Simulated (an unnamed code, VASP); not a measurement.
# One calculation of RbIO3, two programs

The input INCAR:

```
PREC     = Accurate       # precision mode
ENCUT    = 520            # plane-wave cutoff, eV
EDIFF    = 1E-6           # SCF threshold, eV
ISMEAR   = 0              # smearing method
SIGMA    = 0.05           # smearing width, eV
LREAL    = F              # projectors in reciprocal space
LASPH    = T              # aspherical terms in the spheres
NELM     = 100            # most SCF steps
ALGO     = Fast           # electronic algorithm
ISIF     = 2              # what is computed and relaxed
LWAVE    = F              # write WAVECAR
LCHARG   = F              # write CHGCAR
NBANDS   = 25             # bands
```

KPOINTS

```
regular mesh
0
Gamma
  6 6 6
```

The input POSCAR:

```
RbIO3
1.0
    3.1399129927      1.8128296116      2.7007740422
   -3.1399129927      1.8128296116      2.7007740422
    0.0000000000     -3.6256592232      2.7007740422
Rb I O
1 1 3
Direct
    0.5156429500      0.5156429500      0.5156429500
    0.0010502000      0.0010502000      0.0010502000
    0.0365325900      0.6019416700      0.0365325900
    0.0365325900      0.0365325900      0.6019416700
    0.6019416700      0.0365325900      0.0365325900
```

Input for the unnamed code:

```yaml
crystal:
  lattice:
    - [3.1399129927, 1.8128296116, 2.7007740422]
    - [-3.1399129927, 1.8128296116, 2.7007740422]
    - [0.0, -3.6256592232, 2.7007740422]
  atoms:
    - { symbol: Rb, position: [0.51564295, 0.51564295, 0.51564295] }
    - { symbol: I, position: [0.0010502, 0.0010502, 0.0010502] }
    - { symbol: O, position: [0.03653259, 0.60194167, 0.03653259] }
    - { symbol: O, position: [0.03653259, 0.03653259, 0.60194167] }
    - { symbol: O, position: [0.60194167, 0.03653259, 0.03653259] }
basis:
  ecutwfc: 420
kpoints:
  mp_grid: { grid: [6, 6, 6] }
hamiltonian:
  xc: lda
scf:
  occupations: { method: gaussian, width: 0.05 }
output:
  forces: true
  stress: true
  eigenvalues: true
```

Change from the starting cell: strain -0.015 along x and y, +0.030 along z, atoms carried along.

Alike in both runs: task single point; functional LDA; k mesh 6 × 6 × 6; occupations gaussian, width 0.05 eV; no spin polarisation.

|  | VASP | unnamed code |
| --- | --- | --- |
| version | VASP 6.6.1 | unnamed code |
| potentials or method | VASP PAW LDA potentials, release 64 (Rb_sv, I, O) | scalar-relativistic, plane waves, PAW |
| plane-wave cutoff (eV) | 520 | 420 |
| valence electrons in the cell | 34 | 44 |

```tsv
	VASP	unnamed code	unnamed code less VASP
gap on the k mesh at the Fermi level (eV)	2.70	2.73	+0.029
least direct gap on the mesh (eV)	2.70	2.73	+0.029
pressure (GPa)	-1.6	-1.2	+0.42
largest component of the traceless stress (GPa)	1.80	1.95	+0.152
rms of the force components (eV/Å)	0.245	0.294	+0.0483
```

Atom by atom the forces differ by 0.049 eV/Å (rms over components). The two sets of potentials don't hold the same shells in valence.

Caveats: spin-orbit coupling is left out, which moves the levels of the heavy elements. A k mesh can miss the band edges.
